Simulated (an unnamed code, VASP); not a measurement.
## Al61GaO93 (amorphous Al2O3): VASP beside the unnamed code

Wanted: the spread between two codes on one cell, functional and k mesh. Of the first pair: The structure shown is the start of the unnamed-code relaxation below; VASP solves that cell, so the two are compared at the walk's first step.

Program: the unnamed code. Level of theory: plane waves, with VASP 6.6.1 beside it; RPBE. Results are calculated unless marked as measured.

### Step 1. Starting point

The cell holds 155 atoms: 61 Al, 1 Ga and 93 O. Cell: a = 11.819 Å, b = 11.819 Å, c = 11.819 Å, α = 90.0°, β = 90.0°, γ = 90.0°. It derives from Al2O3 (amorphous Al2O3). As first built, before any earlier steps moved the atoms or strained the cell (in the runner's words): 155 atoms (62 Al, 93 O) placed at random at 3.18 g/cm^3, melted at 5000 K for 10 ps at fixed volume with the Morse and Coulomb pair potential with partial charges (Pedone, Malavasi, Menziani, Cormack and Segre, J. Phys. Chem. B 110, 11780 (2006)). Quenched from 5000 K to 300 K at 20 K/ps and fixed volume, held 5 ps, then minimised at fixed cell. Nearest the centre at fractional (0.437, 0.584, 0.694): Ga62 at 0.00 Å, O142 at 1.74 Å, O89 at 1.80 Å, O103 at 1.81 Å, O97 at 1.84 Å, O84 at 2.68 Å, Al30 at 3.01 Å, Al28 at 3.01 Å.

### Step 2. The unnamed code: relaxation, RPBE

The unnamed code runs on its default PAW (the set named soft_2) files.

The two programs are compared at the cell with which this relaxation starts, whose forces are those of its first step.

Input file input.yaml:

```yaml
crystal:
  lattice:
    - [11.8191, 0.0, 0.0]
    - [0.0, 11.8191, 0.0]
    - [0.0, 0.0, 11.8191]
  atoms:
    - { symbol: Al, position: [0.68313, 0.31262, 0.47211] }
    - { symbol: Al, position: [0.21087, 0.26019, 0.51358] }
[... 17 atom lines left out ...]
    - { symbol: Al, position: [0.46342, 0.15411, 0.49144] }
    - { symbol: Al, position: [0.69397, 0.67384, 0.62546] }
[... 1 atom line left out ...]
    - { symbol: Al, position: [0.78341, 0.19348, 0.25799] }
[... 2 atom lines left out ...]
    - { symbol: Al, position: [0.86787, 0.11345, 0.45925] }
[... 1 atom line left out ...]
    - { symbol: Al, position: [0.57434, 0.82428, 0.06453] }
[... 1 atom line left out ...]
    - { symbol: Al, position: [0.70477, 0.06643, 0.61905] }
[... 4 atom lines left out ...]
    - { symbol: Al, position: [0.91912, 0.57112, 0.71355] }
    - { symbol: Al, position: [0.73574, 0.43896, 0.81718] }
[... 2 atom lines left out ...]
    - { symbol: Al, position: [0.66558, 0.94781, 0.85059] }
[... 3 atom lines left out ...]
    - { symbol: Al, position: [0.05006, 0.01741, 0.87505] }
[... 2 atom lines left out ...]
    - { symbol: Al, position: [0.54522, 0.07243, 0.0358] }
[... 3 atom lines left out ...]
    - { symbol: Al, position: [0.69316, 0.19152, 0.844] }
[... 4 atom lines left out ...]
    - { symbol: Al, position: [0.10141, 0.07773, 0.37035] }
    - { symbol: Al, position: [0.29468, 0.6186, 0.39058] }
[... 4 atom lines left out ...]
    - { symbol: Al, position: [0.62403, 0.01724, 0.36543] }
    - { symbol: Al, position: [0.50171, 0.9463, 0.61511] }
    - { symbol: O, position: [0.62189, 0.45262, 0.43015] }
[... 6 atom lines left out ...]
    - { symbol: O, position: [0.2315, 0.38939, 0.59241] }
    - { symbol: O, position: [0.72533, 0.81266, 0.59344] }
    - { symbol: O, position: [0.45628, 0.67996, 0.35096] }
    - { symbol: O, position: [0.26865, 0.76108, 0.44502] }
[... 1 atom line left out ...]
    - { symbol: O, position: [0.68399, 0.65474, 0.42819] }
[... 8 atom lines left out ...]
    - { symbol: O, position: [0.27445, 0.50344, 0.83017] }
    - { symbol: O, position: [0.69879, 0.69278, 0.78275] }
[... 3 atom lines left out ...]
    - { symbol: O, position: [0.43335, 0.43196, 0.70032], spin: 0.6 }
[... 5 atom lines left out ...]
    - { symbol: O, position: [0.55784, 0.24166, 0.79261] }
    - { symbol: O, position: [0.56298, 0.84591, 0.9068] }
    - { symbol: O, position: [0.4662, 0.65683, 0.82808], spin: 0.6 }
    - { symbol: O, position: [0.2042, 0.88175, 0.63145] }
[... 2 atom lines left out ...]
    - { symbol: O, position: [0.32718, 0.86268, 0.92724] }
[... 1 atom line left out ...]
    - { symbol: O, position: [0.55315, 0.6159, 0.59924], spin: 0.6 }
[... 6 atom lines left out ...]
    - { symbol: O, position: [0.22868, 0.64452, 0.98003] }
[... 4 atom lines left out ...]
    - { symbol: O, position: [0.41594, 0.35602, 0.95954] }
    - { symbol: O, position: [0.07523, 0.56024, 0.67759] }
[... 1 atom line left out ...]
    - { symbol: O, position: [0.41513, 0.85942, 0.70819] }
[... 1 atom line left out ...]
    - { symbol: O, position: [0.43229, 0.53687, 0.06136] }
    - { symbol: O, position: [0.44705, 0.8505, 0.50975] }
    - { symbol: O, position: [0.32067, 0.24085, 0.76871] }
[... 7 atom lines left out ...]
    - { symbol: O, position: [0.54987, 0.26572, 0.54852] }
[... 4 atom lines left out ...]
    - { symbol: O, position: [0.68514, 0.4002, 0.68472] }
    - { symbol: O, position: [0.3936, 0.50832, 0.43935] }
[... 3 atom lines left out ...]
    - { symbol: O, position: [0.15631, 0.74464, 0.80035] }
[... 1 atom line left out ...]
    - { symbol: O, position: [0.31675, 0.6467, 0.63738], spin: 0.6 }
[... 3 atom lines left out ...]
    - { symbol: O, position: [0.61058, 0.49155, 0.89248] }
    - { symbol: O, position: [0.14882, 0.59019, 0.44672] }
[... 7 atom lines left out ...]
    - { symbol: O, position: [0.94375, 0.89019, 0.16103] }
magnetization:
  spin_polarized: true
kpoints:
  mp_grid: { grid: [1, 1, 1] }
hamiltonian:
  xc: rpbe
scf:
  occupations: { method: fermi_dirac, width: 0.025 }
  lower_state_search: "off"
output:
  forces: true
  eigenvalues: true
relax:
  f_tol: 0.05
  max_steps: 90
```

On the command line:

```bash
> dft run input.yaml --threads 4 --pin off --max-ram 8192MiB --backend cpu --events-out ev --progress --plain --runs-dir out
```

Numbers of over 12 decimals in the logs are rounded to 6 here.

Log:

```text
Engine: dft, x86_64-unknown-linux-gnu
Pseudopotentials: kind: paw
Pseudopotential: Al, paw, valence charge 3, recommended cutoff 420 eV (normal), Al.paw
Pseudopotential: Ga, paw, valence charge 13, recommended cutoff 420 eV (normal), Ga.paw
Pseudopotential: O, paw, valence charge 6, recommended cutoff 420 eV (normal), O.paw
Functional definition: RPBE
  parameter kappa = 0.804
  parameter beta = 0.066725
  exchange = rpbe_x(kappa = kappa, mu = beta*pi^2/3)
  correlation = pbe_c(beta = beta)
Crystal: 155 atoms, lattice volume = 1651.023 Å³
Basis set: ecut = 420 eV, 32423 PW (Γ), exchange–correlation on 160×160×160 points (8 copies of the dense FFT grid, shifted against one another)
Bands: 534, of which v1, the nominal top of the filled ones, is band 377 counted from 1 (376 counted from 0)
Symmetry: 1 space group operations
Space group: P1 (ITA 1), of the structure as read, at distance tolerance 1.2e-4 Å
Magnetic group: BNS 1.1 (UNI 1), of the structure as read, at distance tolerance 1.2e-4 Å
k-points: 1
Non-local potential: Al, projectors of the file, l = 0: 2, l = 1: 2, l = 2: 1
Non-local potential: Ga, projectors of the file, l = 0: 2, l = 1: 2, l = 2: 3, l = 3: 1
Non-local potential: O, projectors of the file, l = 0: 2, l = 1: 2, l = 2: 1
PAW form: soft (Blöchl's): semilocal exchange-correlation on the pseudo side does not see the compensation charge
PAW frozen core: Al, regenerated for the run's functional, and the local potential with it (the file was generated under x = pbe(κ = 0.804, μ = 0.219515), c = pbe(β = 0.066725))
PAW frozen core: Ga, regenerated for the run's functional, and the local potential with it (the file was generated under x = pbe(κ = 0.804, μ = 0.219515), c = pbe(β = 0.066725))
PAW frozen core: O, regenerated for the run's functional, and the local potential with it (the file was generated under x = pbe(κ = 0.804, μ = 0.219515), c = pbe(β = 0.066725))
PAW one-centre angular grid: Al, 110 points (default); XC on 64 Gauss nodes
PAW one-centre angular grid: Ga, 590 points (default); XC on 64 Gauss nodes
PAW one-centre angular grid: O, 110 points (default); XC on 64 Gauss nodes
Initial density: superposition of atomic densities (chi_scale 0.1, normalization cell, long waves kept (reshape's long-wave potential 0.40 eV rms))
Starting moments: Σ|m| = 3 μB on 5 of 155 sites
Initial wavefunctions: pseudopotential atomic-orbital guess
Functional: x = rpbe, c = pbe(β = 0.066725)
SCF iter   1: F=—  HF=-89969.400417 eV  |F-HF|=—  |Δ(HF+E_count)|=         —  Δρ=6.77e-2 (↑6.26e-2 ↓6.77e-2)  dr2=2.84e2  dr2_m=1.79e0  M=0.000 μB ∫|m|=0.436 μB  β_m=0.30  ethr=3.10e-3  ⟨swp⟩=6.0  Hψ=4586  notcnv=0  defer=94
preconditioner: auto → Resta (q_TF=auto, 2.394 Å⁻¹)  ε∞=3.1  [insulator: Δε(μ)=4.822 eV  Ē_g=17.174 eV  σ=0.025 eV  W_gap=1.00  n_scr=388 (ndim 8)  ℏωp=25.1 eV  f_vac=0.003  D(μ)=0.00/eV (n_scr^D=0)  ε∞_Penn≈3.1]
spin=Collinear: Resta preconditioning applied to the charge; magnetization (m = ρ↑ − ρ↓) channel mixes plain (no charge-response kernel on spin).
SCF iter   2: F=—  HF=-89907.241440 eV  |F-HF|=—  |Δ(HF+E_count)|=    6.22e1  Δρ=3.25e-2 (↑2.88e-2 ↓3.25e-2)  dr2=6.69e1  dr2_m=9.10e-1  M=0.000 μB ∫|m|=0.357 μB  β_m=0.30  ethr=3.10e-3  ⟨swp⟩=2.0  Hψ=2000  notcnv=0  defer=298
SCF iter   3: F=—  HF=-89893.236503 eV  |F-HF|=—  |Δ(HF+E_count)|=    1.40e1  Δρ=1.80e-2 (↑1.75e-2 ↓1.80e-2)  dr2=1.02e1  dr2_m=4.71e-1  M=0.000 μB ∫|m|=0.296 μB  β_m=0.30  ethr=3.10e-3  ⟨swp⟩=4.0  Hψ=1555  notcnv=0  defer=298
SCF iter   4: F=—  HF=-89893.373924 eV  |F-HF|=—  |Δ(HF+E_count)|=   1.37e-1  Δρ=5.35e-3 (↑5.35e-3 ↓4.19e-3)  dr2=3.08e-1  dr2_m=2.43e-1  M=0.000 μB ∫|m|=0.237 μB  β_m=0.30  ethr=1.36e-3  ⟨swp⟩=2.0  Hψ=1812  notcnv=0  defer=300
SCF iter   5: F=—  HF=-89893.611990 eV  |F-HF|=—  |Δ(HF+E_count)|=   2.38e-1  Δρ=3.73e-3 (↑3.73e-3 ↓2.98e-3)  dr2=1.20e-1  dr2_m=1.30e-1  M=0.000 μB ∫|m|=0.188 μB  β_m=0.30  ethr=4.09e-5  ⟨swp⟩=2.0  Hψ=1350  notcnv=0  defer=300
SCF iter   6: F=—  HF=-89893.779645 eV  |F-HF|=—  |Δ(HF+E_count)|=   1.68e-1  Δρ=2.34e-3 (↑2.34e-3 ↓2.18e-3)  dr2=2.33e-2  dr2_m=6.95e-2  M=0.000 μB ∫|m|=0.149 μB  β_m=0.30  ethr=1.59e-5  ⟨swp⟩=3.0  Hψ=1374  notcnv=0  defer=300
SCF iter   7: F=—  HF=-89893.832148 eV  |F-HF|=—  |Δ(HF+E_count)|=   5.25e-2  Δρ=1.62e-3 (↑1.57e-3 ↓1.62e-3)  dr2=3.54e-3  dr2_m=3.78e-2  M=0.000 μB ∫|m|=0.118 μB  β_m=0.30  ethr=3.09e-6  ⟨swp⟩=2.0  Hψ=1836  notcnv=0  defer=300
Mixer restart at iter 7: flushing history
spin-set hold released at iteration 7 (site moments contracting): the magnetisation degrees of freedom join the quasi-Newton model from the next iteration; the mixer history was flushed
[...]
- { symbol: Al, position: [0.856060, 0.851618, 0.542502] }
    - { symbol: Al, position: [0.693658, 0.191336, 0.844545] }
    - { symbol: Al, position: [0.153965, 0.595566, 0.811022] }
    - { symbol: Al, position: [0.475778, 0.206177, 0.232103] }
    - { symbol: Al, position: [0.176324, 0.629762, 0.124625] }
    - { symbol: Al, position: [0.717718, 0.767478, 0.335054] }
    - { symbol: Al, position: [0.101796, 0.078199, 0.370720] }
    - { symbol: Al, position: [0.294537, 0.618906, 0.390226] }
    - { symbol: Al, position: [0.309290, 0.495551, 0.981274] }
    - { symbol: Al, position: [0.216196, 0.126448, 0.158543] }
    - { symbol: Al, position: [0.455729, 0.828754, 0.362997] }
    - { symbol: Al, position: [0.191071, 0.788043, 0.945210] }
    - { symbol: Al, position: [0.624797, 0.017354, 0.364864] }
    - { symbol: Al, position: [0.501993, 0.945494, 0.614771] }
    - { symbol: O, position: [0.622276, 0.452266, 0.429600] }
    - { symbol: O, position: [0.349323, 0.249094, 0.454784] }
    - { symbol: O, position: [0.607710, 0.992159, 0.717465] }
    - { symbol: O, position: [0.843205, 0.000325991, 0.577293] }
    - { symbol: O, position: [0.231230, 0.398252, 0.319955] }
    - { symbol: O, position: [0.906661, 0.217433, 0.347151] }
    - { symbol: O, position: [0.743540, 0.180444, 0.519441] }
    - { symbol: O, position: [0.231417, 0.389355, 0.592673] }
    - { symbol: O, position: [0.726083, 0.812969, 0.593449] }
    - { symbol: O, position: [0.455999, 0.680784, 0.350088] }
    - { symbol: O, position: [0.267958, 0.761428, 0.444503] }
    - { symbol: O, position: [0.973805, 0.013762, 0.401314] }
    - { symbol: O, position: [0.685109, 0.654726, 0.426523] }
    - { symbol: O, position: [0.747962, 0.315170, 0.908485] }
    - { symbol: O, position: [0.180665, 0.150157, 0.616478] }
    - { symbol: O, position: [0.641460, 0.673327, 0.033576] }
    - { symbol: O, position: [0.781771, 0.131722, 0.740398] }
    - { symbol: O, position: [0.00646644, 0.955047, 0.735910] }
    - { symbol: O, position: [0.138375, 0.333015, 0.794582] }
    - { symbol: O, position: [0.842031, 0.508104, 0.080007] }
    - { symbol: O, position: [0.577501, 0.562842, 0.229108] }
    - { symbol: O, position: [0.273414, 0.502190, 0.830337] }
    - { symbol: O, position: [0.697516, 0.693120, 0.783066] }
    - { symbol: O, position: [0.283972, 0.623111, 0.235357] }
[...]
- { symbol: O, position: [0.996984, 0.786528, 0.551589] }
    - { symbol: O, position: [0.939645, 0.722230, 0.749358] }
    - { symbol: O, position: [0.017887, 0.071081, 0.021656] }
    - { symbol: O, position: [0.343996, 0.892838, 0.279305] }
    - { symbol: O, position: [0.818897, 0.586882, 0.595312] }
    - { symbol: O, position: [0.575927, 0.178580, 0.128515] }
    - { symbol: O, position: [0.778469, 0.712761, 0.205196] }
    - { symbol: O, position: [0.944000, 0.890400, 0.161091] }
```

It took 3 min on 4 threads of Intel Xeon 6975P-C (Granite Rapids), shared host; peak memory 4.4 GiB.

### Step 3. VASP: single point, RPBE, start cell, pair 1

The same cell, functional, mesh and smearing now go to VASP, with its own data sets.

Lines of VASP's logs that name or quote its potential files are left out.

Input file INCAR:

```
SYSTEM = Al61GaO93
PREC = Accurate
ENCUT = 520
EDIFF = 1E-06
NELM = 200
ISMEAR = -1
SIGMA = 0.025
LREAL = Auto
ALGO = Normal
GGA = RP
NBANDS = 485
ISPIN = 2
MAGMOM = 0 0 -0 -0 -0 -0 -0 0 0 -0 -0 0 0 0 0 0 0 0 0 0 0 -0 0 -0 0 0 -0 0 0 -0 -0 0 -0 -0 0 -0 0 -0 -0 -0 0 -0 0 0 0 -0 0 0 -0 -0 -0 0 0 -0 -0 -0 -0 -0 0 -0 -0 -0 0 -0 -0 0 0 -0 -0 0 -0 0 0 0 -0 0 -0 0 -0 -0 0 -0 0 0 -0 -0 0 0 0 0 0 0 -0 0 -0 0 -0 0 -0 -0 -0 0 -0 -0 -0 -0 0 -0 0 -0 -0 0 -0 -0 -0 0 0 0 0 -0 0 0 -0 -0 -0 0 -0 0 -0 0 -0 0 0 0 0 -0 0 0 -0 -0 0 0 0 -0 -0 -0 -0 0 0 0 0 -0 0 0 0
LORBIT = 11
LWAVE = .FALSE.
LCHARG = .FALSE.
ISIF = 2
LASPH = .TRUE.
GGA_COMPAT = .FALSE.
```

Input file POSCAR:

```
Al61GaO93
1.0
   11.8191000000      0.0000000000      0.0000000000
    0.0000000000     11.8191000000      0.0000000000
    0.0000000000      0.0000000000     11.8191000000
Al Ga O
61 1 93
Direct
    0.6831315413      0.3126210964      0.4721087054
    0.2108705401      0.2601890161      0.5135839446
[... 17 atom lines left out ...]
    0.6939699300      0.6738414939      0.6254621756
    0.5393727103      0.5804333663      0.4451100338
[... 1 atom line left out ...]
    0.5350999653      0.4353038725      0.0133681922
[... 2 atom lines left out ...]
    0.1290792023      0.4921779154      0.5561675593
[... 1 atom line left out ...]
    0.3242294253      0.7885795027      0.5925831916
[... 1 atom line left out ...]
    0.2847424931      0.3844708988      0.7362827965
[... 4 atom lines left out ...]
    0.7357413001      0.4389589732      0.8171772808
    0.6063575061      0.6426039208      0.8899662411
[... 2 atom lines left out ...]
    0.4281882715      0.2379030552      0.8687040468
[... 3 atom lines left out ...]
    0.4356084643      0.8033860446      0.8393786329
[... 2 atom lines left out ...]
    0.5508964304      0.3423610935      0.6771327766
[... 3 atom lines left out ...]
    0.1539118884      0.5954514303      0.8114238817
[... 4 atom lines left out ...]
    0.2946840284      0.6186004010      0.3905796550
    0.3088813869      0.4959514684      0.9813522180
[... 4 atom lines left out ...]
    0.5017133284      0.9462987876      0.6151060571
    0.4369283617      0.5838092579      0.6935638077
    0.6218916838      0.4526232962      0.4301511959
[... 6 atom lines left out ...]
    0.2314981682      0.3893866707      0.5924139740
    0.7253259554      0.8126591703      0.5934377406
    0.4562783968      0.6799587109      0.3509573487
    0.2686498972      0.7610816390      0.4450169641
[... 1 atom line left out ...]
    0.6839860903      0.6547368243      0.4281882715
[... 8 atom lines left out ...]
    0.2744540616      0.5034393482      0.8301731942
    0.6987926323      0.6927769458      0.7827499556
[... 3 atom lines left out ...]
    0.4333494090      0.4319618245      0.7003240517
[... 5 atom lines left out ...]
    0.5578428138      0.2416596864      0.7926068821
    0.5629785686      0.8459104331      0.9068033945
    0.4662030104      0.6568266619      0.8280833566
    0.2042033657      0.8817507255      0.6314524795
[... 2 atom lines left out ...]
    0.3271822728      0.8626798995      0.9272364224
[... 1 atom line left out ...]
    0.5531470247      0.6159013800      0.5992419051
[... 6 atom lines left out ...]
    0.2286806948      0.6445160799      0.9800323206
[... 4 atom lines left out ...]
    0.4159369157      0.3560169556      0.9595400665
    0.0752341549      0.5602372431      0.6775896642
[... 1 atom line left out ...]
    0.4151331320      0.8594224603      0.7081926712
[... 1 atom line left out ...]
    0.4322917989      0.5368682895      0.0613583099
    0.4470475755      0.8504962307      0.5097511655
    0.3206673943      0.2408474419      0.7687133538
[... 7 atom lines left out ...]
    0.5498726637      0.2657224323      0.5485189228
[... 4 atom lines left out ...]
    0.6851367701      0.4001996768      0.6847221870
    0.3936001895      0.5083212766      0.4393481737
[... 3 atom lines left out ...]
    0.1563063177      0.7446421470      0.8003485883
[... 1 atom line left out ...]
    0.3167500063      0.6466989872      0.6373835571
[... 3 atom lines left out ...]
    0.6105794857      0.4915518102      0.8924791228
    0.1488184380      0.5901887623      0.4467176012
[... 7 atom lines left out ...]
    0.9437520623      0.8901862240      0.1610274894
```

Input file KPOINTS:

```
Automatic mesh
0
Gamma
1 1 1
0 0 0
```

PAW data sets: Al, Ga_d and O (PBE family, release 64).

On the command line:

```bash
> export OMP_NUM_THREADS=3
> mpirun -np 1 vasp_gam
```

Log:

```text
[banner, memory and clock lines left out]
running    1 mpi-ranks, on    1 nodes
[...]
Offloading initialized ...    1 GPUs detected
[...]
|                                                                             |
|               ----> ADVICE to this user running VASP <----                  |
|                                                                             |
|     You enforced a specific xc type in the INCAR file but a different       |
|     [... a line on the potential file left out ...]
|     I HOPE YOU KNOW WHAT YOU ARE DOING!                                     |
|                                                                             |

 LDA part: xc-table for (Slater+PW92), standard interpolation
 POSCAR, INCAR and KPOINTS ok, starting setup
[...]
entering main loop
       N       E                     dE             d eps       ncg     rms          rms(c)
DAV:   1     0.776851198118E+04    0.77685E+04   -0.42131E+05  1940   0.159E+03
DAV:   2    -0.443163013582E+03   -0.82117E+04   -0.78276E+04  2500   0.402E+02
DAV:   3    -0.121040507094E+04   -0.76724E+03   -0.75891E+03  2278   0.139E+02
DAV:   4    -0.123681047909E+04   -0.26405E+02   -0.26266E+02  2432   0.280E+01
[...]
DAV:  17    -0.108162832931E+04   -0.38240E-05   -0.45762E-05  2408   0.187E-02    0.159E-02
DAV:  18    -0.108162832825E+04    0.10548E-05   -0.46459E-05  2256   0.144E-02    0.745E-03
DAV:  19    -0.108162832900E+04   -0.74635E-06   -0.88930E-06  2296   0.540E-03
   1 F= -.10816283E+04 E0= -.10816283E+04  d E =-.132569E-10  mag=    -0.0000
```

Parts of OUTCAR (step 3):

```text
 magnetization (x)
# of ion       s       p       d       tot
------------------------------------------
    1        0.000   0.000   0.000   0.000
    2        0.000   0.000   0.000   0.000
    3       -0.000  -0.000   0.000  -0.000
    4       -0.000  -0.000   0.000  -0.000
    5       -0.000  -0.000   0.000  -0.000
    6        0.000   0.000   0.000   0.000
[...]
153       -0.000  -0.000   0.000  -0.000
  154       -0.000   0.000   0.000  -0.000
  155        0.000   0.000   0.000   0.000
--------------------------------------------------
tot         -0.000  -0.000  -0.000  -0.000
```

The run ends at a pressure of 5.58 GPa, with forces up to 2.3 eV/Å.

### Step 4. Differences

Known differences besides the potentials themselves: the cutoff is 420 eV in the unnamed code and 520 eV in VASP (PREC = Accurate, projectors in real space); the unnamed code makes its cores anew for this functional, VASP keeps those of its PBE data sets. Total energies have different zeros and are not compared.

Forces on 7 of the 155 atoms, those with the largest forces and the largest differences (eV/Å; atoms numbered as in POSCAR):

```csv
atom,"unnamed code x, y, z","VASP x, y, z"
Al28,"0.032, 0.112, -0.022","0.019, 0.111, -0.029"
Ga62,"0.369, -0.319, 0.462","0.318, -0.320, 0.423"
O84,"-0.124, -0.037, 0.070","-0.141, -0.049, 0.084"
O89,"-0.092, -1.819, 0.105","-0.076, -1.827, 0.109"
O97,"0.287, 0.804, 1.452","0.313, 0.831, 1.461"
O103,"1.450, 0.407, -1.257","1.472, 0.411, -1.256"
O142,"-1.932, 0.942, -0.887","-1.876, 0.936, -0.869"
```

The forces differ by 11 meV/Å r.m.s., which is 6.1 % of the r.m.s. force of 0.185 eV/Å (both taken over all components). Moments aren't recorded for both runs of this pair, so they may hold unlike magnetic states.

### Step 5. The unnamed code: relaxation, RPBE

This run makes the geometry at which the two programs are then compared.

The structure compared here is the end of the unnamed-code relaxation.

This is the run of step 2 again, met here at its other cell.

(Continued in part 2 of 2.)

[Lines on the potential files, build, host, timing and source positions are cut from VASP's logs without a mark.]

[Logs are printed without paths, hosts, clocks, repeated set-up lines and the standing remarks that a program may print on its own settings, such as how far it seeks lower states.]

[Hosts, paths, dates, database ids (printed as entryN), source tags and the programs' standing remarks are cut or masked in the printed files.]

[VASP runs that did not converge can be left out without a line of their own.]
